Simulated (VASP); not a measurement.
# ZrAl in VASP: reference runs

Reference runs on ZrAl: the cell as given.

Program: VASP 6.6.1. These are calculated values, not measurements. Logs are shortened: lines on timing, memory, paths and dates and some standing lists are left out, and cuts for length are marked.

## 1. The cell of the first run

The cell holds a slab with vacuum, 12 atoms: a = 3.379 Å, b = 5.704 Å, c = 25.658 Å, α = 90.00°, β = 90.00°, γ = 107.23°.

## 2. Single point, PBE (the (0 0 1) slab of ZrAl, cut from the database cell, not relaxed)

The input, INCAR:

```
SYSTEM = ZrAl
  PREC = Accurate
  ENCUT = 520
  EDIFF = 1E-7
  ISMEAR = -1
  SIGMA = 0.05
  LREAL = .FALSE.
  LASPH = .TRUE.
  NELM = 80
  ALGO = Normal
  ISIF = 2
  LWAVE = .FALSE.
  LCHARG = .FALSE.
  LDIPOL = .TRUE.
  IDIPOL = 3
  DIPOL = 0.5 0.5 0.500
  GGA = PE
  NBANDS = 57
```

The input, KPOINTS:

```
Automatic mesh
0
G
  8 8 1
  0 0 0
```

The input, POSCAR:

```
ZrAl
1.0
    3.3786782276      0.0000000000      0.0000000000
   -1.6893391138      5.4478354898      0.0000000000
    0.0000000000      0.0000000000     25.6577636750
Zr Al
6 6
Direct
    0.1593213400      0.3186426800      0.2923091854
    0.8406786600      0.6813573200      0.3753855113
    0.1593213400      0.3186426800      0.4584618371
    0.8406786600      0.6813573200      0.5415381629
    0.1593213400      0.3186426800      0.6246144887
    0.8406786600      0.6813573200      0.7076908146
    0.4287225200      0.8574450400      0.2923091854
    0.5712774800      0.1425549600      0.3753855113
    0.4287225200      0.8574450400      0.4584618371
    0.5712774800      0.1425549600      0.5415381629
    0.4287225200      0.8574450400      0.6246144887
    0.5712774800      0.1425549600      0.7076908146
```

Potentials or basis: VASP PAW PBE potentials, release 64 (Zr_sv, Al).

Command:

```sh
$ cat potpaw_PBE.64/Zr_sv/POTCAR potpaw_PBE.64/Al/POTCAR > POTCAR
$ mpirun -np 1 vasp_std > vasp.out
```

OUTCAR:

```text
SYSTEM = ZrAl
   PREC = Accurate
   ENCUT = 520
   EDIFF = 1E-7
   ISMEAR = -1
   LREAL = .FALSE.
   LASPH = .TRUE.
   NELM = 80
   ISIF = 2
   GGA = PE

 ion  position               nearest neighbor table
   1  0.159  0.319  0.292-   8 2.88   8 2.88   7 2.94   7 3.03   7 3.03   2 3.36   2 3.36
   2  0.841  0.681  0.375-   9 2.88   9 2.88   7 2.88   7 2.88   8 2.94   8 3.03   8 3.03   3 3.36
                             3 3.36   1 3.36   1 3.36
   3  0.159  0.319  0.458-  10 2.88  10 2.88   8 2.88   8 2.88   9 2.94   9 3.03   9 3.03   4 3.36
                             4 3.36   2 3.36   2 3.36
   4  0.841  0.681  0.542-   9 2.88   9 2.88  11 2.88  11 2.88  10 2.94  10 3.03  10 3.03   3 3.36
                             3 3.36   5 3.36   5 3.36
   5  0.159  0.319  0.625-  10 2.88  10 2.88  12 2.88  12 2.88  11 2.94  11 3.03  11 3.03   4 3.36
                             4 3.36   6 3.36   6 3.36
   6  0.841  0.681  0.708-  11 2.88  11 2.88  12 2.94  12 3.03  12 3.03   5 3.36   5 3.36
   7  0.429  0.857  0.292-   8 2.64   2 2.88   2 2.88   1 2.94   1 3.03   1 3.03
   8  0.571  0.143  0.375-   9 2.64   7 2.64   3 2.88   3 2.88   1 2.88   1 2.88   2 2.94   2 3.03
                             2 3.03
   9  0.429  0.857  0.458-  10 2.64   8 2.64   4 2.88   4 2.88   2 2.88   2 2.88   3 2.94   3 3.03
                             3 3.03
  10  0.571  0.143  0.542-   9 2.64  11 2.64   3 2.88   3 2.88   5 2.88   5 2.88   4 2.94   4 3.03
                             4 3.03
  11  0.429  0.857  0.625-  10 2.64  12 2.64   4 2.88   4 2.88   6 2.88   6 2.88   5 2.94   5 3.03
                             5 3.03
  12  0.571  0.143  0.708-  11 2.64   5 2.88   5 2.88   6 2.94   6 3.03   6 3.03

  LATTYP: Found a base centered orthorhombic cell.
 ALAT       =     3.3786782276
 B/A-ratio  =     3.2248323888
 C/A-ratio  =     7.5940240374

  Lattice vectors:

 A1 = (   1.6893391138,  -5.4478354898,   0.0000000000)
 A2 = (   1.6893391138,   5.4478354898,   0.0000000000)
 A3 = (   0.0000000000,   0.0000000000,  25.6577636750)

Analysis of symmetry for initial positions (statically):
=====================================================================
 Subroutine PRICEL returns:
 Original cell was already a primitive cell.

 Routine SETGRP: Setting up the symmetry group for a
 base centered orthorhombic supercell.

 Subroutine GETGRP returns: Found  4 space group operations
 (whereof  4 operations were pure point group operations)
 out of a pool of  8 trial point group operations.

The static configuration has the point symmetry C_2h.

Analysis of symmetry for dynamics (positions and initial velocities):
=====================================================================
 Subroutine PRICEL returns:
 Original cell was already a primitive cell.

 Routine SETGRP: Setting up the symmetry group for a
 base centered orthorhombic supercell.

 Subroutine GETGRP returns: Found  4 space group operations
 (whereof  4 operations were pure point group operations)
 out of a pool of  8 trial point group operations.

The dynamic configuration has the point symmetry C_2h.

 Subroutine INISYM returns: Found  4 space group operations
 (whereof  4 operations are pure point group operations),
 and found     1 'primitive' translations

----------------------------------------------------------------------------------------

                                     Primitive cell

  volume of cell :     472.2692

  direct lattice vectors                    reciprocal lattice vectors
     3.378678228  0.000000000  0.000000000     0.295973731  0.091779570  0.000000000
    -1.689339114  5.447835490  0.000000000     0.000000000  0.183559140  0.000000000
     0.000000000  0.000000000 25.657763675     0.000000000  0.000000000  0.038974558

  length of vectors
     3.378678228  5.703751236 25.657763675     0.309877296  0.183559140  0.038974558

  position of ions in fractional coordinates (direct lattice)
     0.159321340  0.318642680  0.292309185
     0.840678660  0.681357320  0.375385511
     0.159321340  0.318642680  0.458461837
     0.840678660  0.681357320  0.541538163
     0.159321340  0.318642680  0.624614489
     0.840678660  0.681357320  0.707690815
     0.428722520  0.857445040  0.292309185
     0.571277480  0.142554960  0.375385511
     0.428722520  0.857445040  0.458461837
     0.571277480  0.142554960  0.541538163
     0.428722520  0.857445040  0.624614489
     0.571277480  0.142554960  0.707690815

  ion indices of the primitive-cell ions
   primitive index   ion index
                 1           1
                 2           2
                 3           3
                 4           4
                 5           5
                 6           6
                 7           7
                 8           8
                 9           9
                10          10
                11          11
                12          12

----------------------------------------------------------------------------------------

 KPOINTS: Automatic mesh

Automatic generation of k-mesh.
 Grid dimensions read from file:
 generate k-points for:    8    8    1

 Generating k-lattice:

  Cartesian coordinates                     Fractional coordinates (reciprocal lattice)
     0.036996716  0.011472446  0.000000000     0.125000000  0.000000000  0.000000000
     0.000000000  0.022944893  0.000000000     0.000000000  0.125000000  0.000000000
     0.000000000  0.000000000  0.038974558     0.000000000  0.000000000  1.000000000

  Length of vectors
     0.038734662  0.022944893  0.038974558

  Shift w.r.t. Gamma in fractional coordinates (k-lattice)
     0.000000000  0.000000000  0.000000000

 Subroutine IBZKPT returns following result:
 ===========================================

 Found     21 irreducible k-points:

 Following reciprocal coordinates:
            Coordinates               Weight
  0.000000  0.000000  0.000000      1.000000
  0.125000  0.000000  0.000000      4.000000
  0.250000  0.000000  0.000000      4.000000
  0.375000  0.000000  0.000000      4.000000
  0.500000  0.000000  0.000000      2.000000
  0.000000  0.125000  0.000000      2.000000
[... 13 lines left out ...]
  0.250000  0.375000  0.000000      2.000000
  0.000000  0.500000  0.000000      1.000000
   k-points           NKPTS =     21   k-points in BZ     NKDIM =     21   number of bands    NBANDS=     57
   number of dos      NEDOS =    301   number of ions     NIONS =     12
   total plane-waves  NPLWV = 225792
   dimension x,y,z NGX =    28 NGY =   42 NGZ =  192
   dimension x,y,z NGXF=    56 NGYF=   84 NGZF=  384
   ions per type =               6   6
   NGX,Y,Z   is equivalent  to a cutoff of  13.78, 12.24, 12.44 a.u.
   NGXF,Y,Z  is equivalent  to a cutoff of  27.55, 24.48, 24.88 a.u.
 SYSTEM =  ZrAl
   PREC   = accura    normal or accurate (medium, high low for compatibility)
   ISTART =      0    job   : 0-new  1-cont  2-samecut
   ICHARG =      2    charge: 1-file 2-atom 10-const
   ISPIN  =      1    spin polarized calculation?
   LNONCOLLINEAR =      F non collinear calculations
   LSORBIT =      F    spin-orbit coupling
   LASPH  =      T    aspherical Exc in radial PAW
   ENCUT  =  520.0 eV  38.22 Ry    6.18 a.u.   6.28 10.61 47.71*2*pi/ulx,y,z
   NELM   =     80;   NELMIN=  2; NELMDL= -5     # of ELM steps
   EDIFF  = 0.1E-06   stopping-criterion for ELM
   LREAL  =      F    real-space projection
   EDIFFG = 0.1E-05   stopping-criterion for IOM
   NSW    =      0    number of steps for IOM
   IBRION =     -1    ionic relax: 0-MD 1-quasi-New 2-CG
   NFREE  =      0    steps in history (QN), initial steepest desc. (CG)
   ISIF   =      2    stress and relaxation
   ISYM   =      2    0-nonsym 1-usesym 2-fastsym
   POTIM  = 0.5000    time-step for ionic-motion
   TEBEG  =    0.0;   TEEND  =   0.0 temperature during run
   PSTRESS=    0.0 pullay stress
   NELECT =      90.0000    total number of electrons
   NUPDOWN=      -1.0000    fix difference up-down
   EMIN   =  10.00;   EMAX   =-10.00  energy-range for DOS
   EFERMI =   0.00;   METHOD = LEGACY
   ISMEAR =    -1;   SIGMA  =   0.05  broadening in eV -4-tet -1-fermi 0-gaus
   EFERMI_NEDOS =   21; number of points for ismear=-14 and -15
   IALGO  =     38    algorithm
   IMIX   =      4    mixing-type and parameters
     AMIX     =   0.40;   BMIX     =  1.00
     AMIX_MAG =   1.60;   BMIX_MAG =  1.00
  volume/ion in A,a.u.               =      39.36       265.59
  Fermi-wavevector in a.u.,A,eV,Ry     =   0.942090  1.780292 12.075631  0.887534
  Thomas-Fermi vector in A             =   2.069665
   LORBIT       =      0    0 simple, 1 ext, 2 COOP (PROOUT), +10 PAW based schemes
   GGA     = PE    functional components
[... 5 lines left out ...]
 non-spin polarized calculation
  energy-cutoff  :      520.00
  volume of cell :      472.27
 maximum number of plane-waves:     12749
 NGX is ok and might be reduce to    28
   NGX = 13   NGY = 21   NGZ = 95

 dipolmoment           0.000000      0.000000      0.000000 electrons x Angstroem

 number of electron      90.0000000 magnetization

 dipolmoment           0.000000      0.000000     -0.000000 electrons x Angstroem

 Free energy of the ion-electron system (eV)
  ---------------------------------------------------
  ext. energy  EPLUGINS =         0.00000000
  ---------------------------------------------------
  free energy    TOTEN  =       -75.15427950 eV

  energy without entropy =      -75.06721954  energy(sigma->0) =      -75.11074952

 E-fermi :   2.3848     XC(G=0):  -6.1756

 val. band max:        2.3840582861   @ k =   0.0000   0.0000   0.0000
 cond. band min:       2.4119444520   @ k =   0.3750   0.2500   0.0000
 fundamental gap:      0.0278861659
 Fermi energy:         2.3847903938

 k-point     1 :       0.0000    0.0000    0.0000
  band No.  band energies     occupation
      1     -46.8609      2.00000
      2     -46.8609      2.00000
      3     -46.2401      2.00000
      4     -46.2393      2.00000
      5     -46.1637      2.00000
      6     -46.1377      2.00000
[... 49 lines left out ...]
     56       4.4811      0.00000
     57       4.5172      0.00000

 k-point     2 :       0.1250    0.0000    0.0000
  band No.  band energies     occupation
      1     -46.8574      2.00000
      2     -46.8574      2.00000
      3     -46.2361      2.00000
      4     -46.2355      2.00000
      5     -46.1595      2.00000
      6     -46.1354      2.00000
[... 49 lines left out ...]
     56       4.4486      0.00000
     57       4.5763      0.00000

 k-point     3 :       0.2500    0.0000    0.0000
  band No.  band energies     occupation
      1     -46.8490      2.00000
      2     -46.8490      2.00000
      3     -46.2266      2.00000
      4     -46.2263      2.00000
      5     -46.1488      2.00000
      6     -46.1302      2.00000
[... 1014 lines left out ...]
      1     -46.8489      2.00000
      2     -46.8489      2.00000
      3     -46.2264      2.00000
      4     -46.2261      2.00000
      5     -46.1481      2.00000
      6     -46.1313      2.00000
[... 49 lines left out ...]
     56       4.3835      0.00000
     57       4.5157      0.00000

 k-point    21 :       0.0000    0.5000    0.0000
  band No.  band energies     occupation
      1     -46.8608      2.00000
      2     -46.8608      2.00000
      3     -46.2396      2.00000
      4     -46.2390      2.00000
      5     -46.1629      2.00000
      6     -46.1391      2.00000
[... 49 lines left out ...]
     56       4.0355      0.00000
     57       4.2126      0.00000

------------------------ aborting loop because EDIFF is reached ----------------------------------------

 vacuum level on the upper side and lower side of the slab       (xc-potential included)        -0.136        -0.136

  FORCE on cell =-STRESS in cart. coord.  units (eV):
  Direction    XX          YY          ZZ          XY          YZ          ZX
  --------------------------------------------------------------------------------------
  -------------------------------------------------------------------------------------
  Total       -6.1540815     -3.7690075     -0.0589083      0.0000000     -0.2951307      0.0000000
  in kB      -20.8777746    -12.7863907     -0.1998468      0.0000000     -1.0012334      0.0000000
  external PRESSURE =     -11.2880040 kB  Pullay stress =       0.0000000 kB

 VOLUME and BASIS-vectors are now :
 -----------------------------------------------------------------------------
  energy-cutoff  :      520.00
  volume of cell :      472.27
      direct lattice vectors                 reciprocal lattice vectors
     3.378678228  0.000000000  0.000000000     0.295973731  0.091779570  0.000000000
    -1.689339114  5.447835490  0.000000000     0.000000000  0.183559140  0.000000000
     0.000000000  0.000000000 25.657763675     0.000000000  0.000000000  0.038974558

 POSITION                                       TOTAL-FORCE (eV/Angst)
 -----------------------------------------------------------------------------------
     -0.00000      1.73591      7.50000         0.000000     -0.326848      0.725422
      1.68934      3.71192      9.63155         0.000000     -0.359997     -0.084381
     -0.00000      1.73591     11.76311         0.000000      0.171074     -0.064576
      1.68934      3.71192     13.89466         0.000000     -0.171074      0.064576
     -0.00000      1.73591     16.02621         0.000000      0.359997      0.084381
      1.68934      3.71192     18.15776         0.000000      0.326848     -0.725422
      0.00000      4.67122      7.50000         0.000000      0.492474     -0.566998
      1.68934      0.77662      9.63155         0.000000      0.085811     -0.141855
      0.00000      4.67122     11.76311         0.000000     -0.038263     -0.053008
      1.68934      0.77662     13.89466        -0.000000      0.038263      0.053008
      0.00000      4.67122     16.02621         0.000000     -0.085811      0.141855
      1.68934      0.77662     18.15776        -0.000000     -0.492474      0.566998
 -----------------------------------------------------------------------------------
    total drift:                                0.000000     -0.000000     -0.000000

  FREE ENERGIE OF THE ION-ELECTRON SYSTEM (eV)
  ---------------------------------------------------
  free  energy   TOTEN  =       -75.1542795013 eV

  energy  without entropy=      -75.0672195367  energy(sigma->0) =      -75.11074952

 vacuum level on the upper side and lower side of the slab         5.946         5.946
```

It took 17 min on 1 thread of Intel Xeon Platinum 8488C (Sapphire Rapids), shared host; peak memory 0.72 GiB.

What came out:

```yaml
Free_energy: -75.1543 eV
Largest_force: 0.796 eV/Å
Band_gap_on_the_k_mesh: none (metal or under the smearing width)
```

Forces on the atoms (eV/Å):
```
Zr   0.000 -0.327  0.725
Zr   0.000 -0.360 -0.084
Zr   0.000  0.171 -0.065
Zr   0.000 -0.171  0.065
Zr   0.000  0.360  0.084
Zr   0.000  0.327 -0.725
Al   0.000  0.492 -0.567
Al   0.000  0.086 -0.142
Al   0.000 -0.038 -0.053
Al   0.000  0.038  0.053
Al   0.000 -0.086  0.142
Al   0.000 -0.492  0.567
```

Levels at points of the mesh, in eV from the Fermi level:
```tsv
k point	band 44	band 45	band 46	band 47	band 48	band 49
(0.00, 0.00, 0.00)	0.47	0.52	0.71	0.74	0.98	1.00
(0.50, 0.00, 0.00)	-0.71	-0.45	-0.40	-0.14	-0.11	0.86
(0.00, 0.50, 0.00)	0.67	0.71	0.77	0.90	1.23	1.25
```
